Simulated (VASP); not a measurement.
# Ta3Ru (Fm-3m) in VASP: a series of runs

One crystal, Ta3Ru, is run at these levels: r2SCAN; tasks: single point.

Everything below comes from runs of VASP 6.6.1. Logs are shortened: lines on timing, memory, paths and dates and some standing lists are left out, and cuts for length are marked.

## (1) The crystal as given

The structure is cubic, space group Fm-3m (No. 225). The conventional cell has a = 6.437 Å, b = 6.437 Å, c = 6.437 Å, α = 90.00°, β = 90.00°, γ = 90.00°. Around Ta (site symmetry -43m) lie 4 Ta at 2.79 Å and 4 Ru at 2.79 Å. Ta (site symmetry m-3m) is surrounded by 8 Ta at 2.79 Å. Ru (site symmetry m-3m) has 8 Ta at 2.79 Å as nearest neighbours.

The cell comes from a database or a generator and needn't be the stable form of this composition.

## (2) Single point, r2SCAN

Contents of POSCAR:

```
Ta3Ru
1.0
    0.0000000000      3.2182866100      3.2182866100
    3.2182866100      0.0000000000      3.2182866100
    3.2182866100      3.2182866100      0.0000000000
Ta Ru
3 1
Direct
    0.2500000000      0.2500000000      0.2500000000
    0.7500000000      0.7500000000      0.7500000000
    0.5000000000      0.5000000000      0.5000000000
    0.0000000000      0.0000000000      0.0000000000
```

Contents of INCAR.step1:

```
ALGO     = Normal         # electronic algorithm
EDIFF    = 1E-4           # SCF threshold, eV
ENCUT    = 520            # plane-wave cutoff, eV
GGA      = PE             # functional
ISMEAR   = 0              # smearing method
LASPH    = T              # aspherical terms in the spheres
LCHARG   = F              # write CHGCAR
LREAL    = F              # projectors in reciprocal space
LWAVE    = T              # write WAVECAR
NBANDS   = 32             # bands
NELM     = 100            # most SCF steps
PREC     = Accurate       # precision mode
SIGMA    = 0.1            # smearing width, eV
```

Contents of INCAR.step2:

```
ALGO     = Normal         # electronic algorithm
EDIFF    = 1E-7           # SCF threshold, eV
ENCUT    = 520            # plane-wave cutoff, eV
ISIF     = 2              # what is computed and relaxed
ISMEAR   = 0              # smearing method
ISTART   = 1            
LASPH    = T              # aspherical terms in the spheres
LCHARG   = T              # write CHGCAR
LELF     = T              # ELF
LMIXTAU  = T            
LREAL    = F              # projectors in reciprocal space
LVHAR    = T            
LWAVE    = F              # write WAVECAR
METAGGA  = R2SCAN         # meta-GGA
NBANDS   = 32             # bands
NELM     = 100            # most SCF steps
PREC     = Accurate       # precision mode
SIGMA    = 0.1            # smearing width, eV
```

Contents of KPOINTS:

```
k-points
0
Gamma
  6 6 6
```

Potentials or basis: VASP PAW PBE potentials, release 64 (Ta_pv, Ru_pv).

Command:

```console
$ cat potpaw_PBE.64/Ta_pv/POTCAR potpaw_PBE.64/Ru_pv/POTCAR > POTCAR
$ cp INCAR.step1 INCAR
$ mpirun -np 1 vasp_std > vasp.out
$ cp INCAR.step2 INCAR
$ mpirun -np 1 vasp_std > vasp.out
```

OUTCAR:

```text
EDIFF = 1E-7
   ENCUT = 520
   ISIF = 2
   ISMEAR = 0
   ISTART = 1
   LASPH = T
   LREAL = F
   METAGGA = R2SCAN
   NELM = 100
   PREC = Accurate

 ion  position               nearest neighbor table
   1  0.250  0.250  0.250-   4 2.79   4 2.79   4 2.79   3 2.79   4 2.79   3 2.79   3 2.79   3 2.79
                             2 3.22   2 3.22   2 3.22   2 3.22   2 3.22   2 3.22
   2  0.750  0.750  0.750-   3 2.79   3 2.79   3 2.79   3 2.79   4 2.79   4 2.79   4 2.79   4 2.79
                             1 3.22   1 3.22   1 3.22   1 3.22   1 3.22   1 3.22
   3  0.500  0.500  0.500-   1 2.79   1 2.79   1 2.79   1 2.79   2 2.79   2 2.79   2 2.79   2 2.79
                             4 3.22   4 3.22   4 3.22   4 3.22   4 3.22   4 3.22
   4  0.000  0.000  0.000-   2 2.79   2 2.79   2 2.79   1 2.79   2 2.79   1 2.79   1 2.79   1 2.79
                             3 3.22   3 3.22   3 3.22   3 3.22   3 3.22   3 3.22

  LATTYP: Found a face centered cubic cell.
 ALAT       =     6.4365732200

  Lattice vectors:

 A1 = (   0.0000000000,   3.2182866100,   3.2182866100)
 A2 = (   3.2182866100,   0.0000000000,   3.2182866100)
 A3 = (   3.2182866100,   3.2182866100,   0.0000000000)

Analysis of symmetry for initial positions (statically):
=====================================================================
 Subroutine PRICEL returns:
 Original cell was already a primitive cell.

 Routine SETGRP: Setting up the symmetry group for a
 face centered cubic supercell.

 Subroutine GETGRP returns: Found 48 space group operations
 (whereof 48 operations were pure point group operations)
 out of a pool of 48 trial point group operations.

The static configuration has the point symmetry O_h .

Analysis of symmetry for dynamics (positions and initial velocities):
=====================================================================
 Subroutine PRICEL returns:
 Original cell was already a primitive cell.

 Routine SETGRP: Setting up the symmetry group for a
 face centered cubic supercell.

 Subroutine GETGRP returns: Found 48 space group operations
 (whereof 48 operations were pure point group operations)
 out of a pool of 48 trial point group operations.

The dynamic configuration has the point symmetry O_h .

 Subroutine INISYM returns: Found 48 space group operations
 (whereof 48 operations are pure point group operations),
 and found     1 'primitive' translations

----------------------------------------------------------------------------------------

                                     Primitive cell

  volume of cell :      66.6660

  direct lattice vectors                    reciprocal lattice vectors
     0.000000000  3.218286610  3.218286610    -0.155362173  0.155362173  0.155362173
     3.218286610  0.000000000  3.218286610     0.155362173 -0.155362173  0.155362173
     3.218286610  3.218286610  0.000000000     0.155362173  0.155362173 -0.155362173

  length of vectors
     4.551344571  4.551344571  4.551344571     0.269095177  0.269095177  0.269095177

  position of ions in fractional coordinates (direct lattice)
     0.250000000  0.250000000  0.250000000
     0.750000000  0.750000000  0.750000000
     0.500000000  0.500000000  0.500000000
     0.000000000  0.000000000  0.000000000

  ion indices of the primitive-cell ions
   primitive index   ion index
                 1           1
                 2           2
                 3           3
                 4           4

----------------------------------------------------------------------------------------

 KPOINTS: k-points

Automatic generation of k-mesh.
 Grid dimensions read from file:
 generate k-points for:    6    6    6

 Generating k-lattice:

  Cartesian coordinates                     Fractional coordinates (reciprocal lattice)
    -0.025893695  0.025893695  0.025893695     0.166666667  0.000000000  0.000000000
     0.025893695 -0.025893695  0.025893695     0.000000000  0.166666667  0.000000000
     0.025893695  0.025893695 -0.025893695     0.000000000  0.000000000  0.166666667

  Length of vectors
     0.044849196  0.044849196  0.044849196

  Shift w.r.t. Gamma in fractional coordinates (k-lattice)
     0.000000000  0.000000000  0.000000000

 Subroutine IBZKPT returns following result:
 ===========================================

 Found     16 irreducible k-points:

 Following reciprocal coordinates:
            Coordinates               Weight
  0.000000  0.000000  0.000000      1.000000
  0.166667  0.000000  0.000000      8.000000
  0.333333  0.000000  0.000000      8.000000
  0.500000  0.000000  0.000000      4.000000
  0.166667  0.166667  0.000000      6.000000
  0.333333  0.166667  0.000000     24.000000
[... 8 lines left out ...]
 -0.333333  0.333333  0.166667     24.000000
 -0.333333  0.500000  0.166667     12.000000
   k-points           NKPTS =     16   k-points in BZ     NKDIM =     16   number of bands    NBANDS=     32
   number of dos      NEDOS =    301   number of ions     NIONS =      4
   total plane-waves  NPLWV =  46656
   dimension x,y,z NGX =    36 NGY =   36 NGZ =   36
   dimension x,y,z NGXF=    72 NGYF=   72 NGZF=   72
   ions per type =               3   1
   NGX,Y,Z   is equivalent  to a cutoff of  13.15, 13.15, 13.15 a.u.
   NGXF,Y,Z  is equivalent  to a cutoff of  26.30, 26.30, 26.30 a.u.
 SYSTEM =  unknown system
   PREC   = accura    normal or accurate (medium, high low for compatibility)
   ISTART =      1    job   : 0-new  1-cont  2-samecut
   ICHARG =      0    charge: 1-file 2-atom 10-const
   ISPIN  =      1    spin polarized calculation?
   LNONCOLLINEAR =      F non collinear calculations
   LSORBIT =      F    spin-orbit coupling
   LASPH  =      T    aspherical Exc in radial PAW
   ENCUT  =  520.0 eV  38.22 Ry    6.18 a.u.   8.46  8.46  8.46*2*pi/ulx,y,z
   NELM   =    100;   NELMIN=  2; NELMDL=  0     # of ELM steps
   EDIFF  = 0.1E-06   stopping-criterion for ELM
   LREAL  =      F    real-space projection
   EDIFFG = 0.1E-05   stopping-criterion for IOM
   NSW    =      0    number of steps for IOM
   IBRION =     -1    ionic relax: 0-MD 1-quasi-New 2-CG
   NFREE  =      0    steps in history (QN), initial steepest desc. (CG)
   ISIF   =      2    stress and relaxation
   ISYM   =      2    0-nonsym 1-usesym 2-fastsym
   POTIM  = 0.5000    time-step for ionic-motion
   TEBEG  =    0.0;   TEEND  =   0.0 temperature during run
   PSTRESS=    0.0 pullay stress
   NELECT =      47.0000    total number of electrons
   NUPDOWN=      -1.0000    fix difference up-down
   EMIN   =  10.00;   EMAX   =-10.00  energy-range for DOS
   EFERMI =   0.00;   METHOD = LEGACY
   ISMEAR =     0;   SIGMA  =   0.10  broadening in eV -4-tet -1-fermi 0-gaus
   EFERMI_NEDOS =   21; number of points for ismear=-14 and -15
   IALGO  =     38    algorithm
   IMIX   =      4    mixing-type and parameters
     AMIX     =   0.40;   BMIX     =  1.00
     AMIX_MAG =   1.60;   BMIX_MAG =  1.00
  volume/ion in A,a.u.               =      16.67       112.47
  Fermi-wavevector in a.u.,A,eV,Ry     =   1.457044  2.753414 28.884867  2.122978
  Thomas-Fermi vector in A             =   2.573892
   LORBIT       =      0    0 simple, 1 ext, 2 COOP (PROOUT), +10 PAW based schemes
   METAGGA = R2SCAN    functional components
   LHFCALC =     F    Hartree Fock is set to
   AEXX    =    0.0000 exact exchange contribution
   IVDW    =     0    specifies the selected vdW correction
   LEPSILON=     F    determine dielectric tensor
   LRPA    =     F    only Hartree local field effects (RPA)
 non-spin polarized calculation
 Gauss-broadening in eV      SIGMA  =   0.10
  energy-cutoff  :      520.00
  volume of cell :       66.67
 maximum number of plane-waves:      1820
 NGX is ok and might be reduce to    36
   NGX = 17   NGY = 17   NGZ = 17

 number of electron      46.9999999 magnetization

 Free energy of the ion-electron system (eV)
  ---------------------------------------------------
  ext. energy  EPLUGINS =         0.00000000
  ---------------------------------------------------
  free energy    TOTEN  =      -172.11252866 eV

  energy without entropy =     -172.10046709  energy(sigma->0) =     -172.10649788

 E-fermi :   7.1357     XC(G=0): -14.1989

 val. band max:        7.1264604090   @ k =   0.5000   0.3333   0.1667
 cond. band min:       7.1752634600   @ k =  -0.3333   0.5000   0.1667
 fundamental gap:      0.0488030510
 Fermi energy:         7.1357084872

 k-point     1 :       0.0000    0.0000    0.0000
  band No.  band energies     occupation
      1     -37.0281      2.00000
      2     -37.0281      2.00000
      3     -37.0281      2.00000
      4     -28.2585      2.00000
      5     -28.2585      2.00000
      6     -28.2585      2.00000
[... 24 lines left out ...]
     31      12.7943      0.00000
     32      12.7943      0.00000

 k-point     2 :       0.1667    0.0000    0.0000
  band No.  band energies     occupation
      1     -37.0286      2.00000
      2     -37.0286      2.00000
      3     -37.0281      2.00000
      4     -28.3404      2.00000
      5     -28.3017      2.00000
      6     -28.3017      2.00000
[... 24 lines left out ...]
     31      12.0095      0.00000
     32      12.7389      0.00000

 k-point     3 :       0.3333    0.0000    0.0000
  band No.  band energies     occupation
      1     -37.0295      2.00000
      2     -37.0295      2.00000
      3     -37.0279      2.00000
      4     -28.3514      2.00000
      5     -28.3514      2.00000
      6     -28.3401      2.00000
[... 24 lines left out ...]
     31      11.7718      0.00000
     32      12.2113      0.00000

 k-point     4 :       0.5000    0.0000    0.0000
  band No.  band energies     occupation
      1     -37.0300      2.00000
      2     -37.0300      2.00000
      3     -37.0278      2.00000
      4     -28.3707      2.00000
      5     -28.3707      2.00000
      6     -28.3017      2.00000
[... 24 lines left out ...]
     31      11.6161      0.00000
     32      11.9285      0.00000

 k-point     5 :       0.1667    0.1667    0.0000
  band No.  band energies     occupation
      1     -37.0293      2.00000
      2     -37.0293      2.00000
      3     -37.0270      2.00000
      4     -28.3773      2.00000
      5     -28.3772      2.00000
      6     -28.2265      2.00000
[... 304 lines left out ...]
     31      11.1740      0.00000
     32      12.3195      0.00000

 k-point    14 :       0.5000    0.3333    0.1667
  band No.  band energies     occupation
      1     -37.0314      2.00000
      2     -37.0305      2.00000
      3     -37.0270      2.00000
      4     -28.4899      2.00000
      5     -28.3941      2.00000
      6     -28.3057      2.00000
[... 24 lines left out ...]
     31      11.9886      0.00000
     32      12.2239      0.00000

 k-point    15 :      -0.3333    0.3333    0.1667
  band No.  band energies     occupation
      1     -37.0319      2.00000
      2     -37.0291      2.00000
      3     -37.0286      2.00000
      4     -28.5194      2.00000
      5     -28.3442      2.00000
      6     -28.3130      2.00000
[... 24 lines left out ...]
     31      11.6586      0.00000
     32      12.3165      0.00000

 k-point    16 :      -0.3333    0.5000    0.1667
  band No.  band energies     occupation
      1     -37.0327      2.00000
      2     -37.0310      2.00000
      3     -37.0267      2.00000
      4     -28.5530      2.00000
      5     -28.4213      2.00000
      6     -28.2886      2.00000
[... 24 lines left out ...]
     31      11.2726      0.00000
     32      12.0089      0.00000

------------------------ aborting loop because EDIFF is reached ----------------------------------------

  FORCE on cell =-STRESS in cart. coord.  units (eV):
  Direction    XX          YY          ZZ          XY          YZ          ZX
  --------------------------------------------------------------------------------------
  -------------------------------------------------------------------------------------
  Total       -0.0911765     -0.0911765     -0.0911765     -0.0000000      0.0000000      0.0000000
  in kB       -2.1912360     -2.1912360     -2.1912360     -0.0000000      0.0000000      0.0000000
  external PRESSURE =      -2.1912360 kB  Pullay stress =       0.0000000 kB

 VOLUME and BASIS-vectors are now :
 -----------------------------------------------------------------------------
  energy-cutoff  :      520.00
  volume of cell :       66.67
      direct lattice vectors                 reciprocal lattice vectors
     0.000000000  3.218286610  3.218286610    -0.155362173  0.155362173  0.155362173
     3.218286610  0.000000000  3.218286610     0.155362173 -0.155362173  0.155362173
     3.218286610  3.218286610  0.000000000     0.155362173  0.155362173 -0.155362173

 POSITION                                       TOTAL-FORCE (eV/Angst)
 -----------------------------------------------------------------------------------
      1.60914      1.60914      1.60914         0.000000      0.000000      0.000000
      4.82743      4.82743      4.82743        -0.000000     -0.000000     -0.000000
      3.21829      3.21829      3.21829        -0.000000     -0.000000     -0.000000
      0.00000      0.00000      0.00000        -0.000000     -0.000000     -0.000000
 -----------------------------------------------------------------------------------
    total drift:                                0.000000      0.000000      0.000000

  FREE ENERGIE OF THE ION-ELECTRON SYSTEM (eV)
  ---------------------------------------------------
  free  energy   TOTEN  =      -172.1125286650 eV

  energy  without entropy=     -172.1004670881  energy(sigma->0) =     -172.10649788
```

Run time: 78 s. Hardware: 1 thread of Intel Xeon 6975P-C (Granite Rapids), shared host; peak memory 0.22 GiB.

Results:

- Free energy: -172.1125 eV
- Pressure: -0.2 GPa
- Band gap on the k mesh: none (metal or under the smearing width)

Caveat: the PAW data sets were made with another functional, which shifts forces and pressure a little. Spin-orbit coupling is left out, which matters for the levels of Ta.

[end of part 1 of 2]
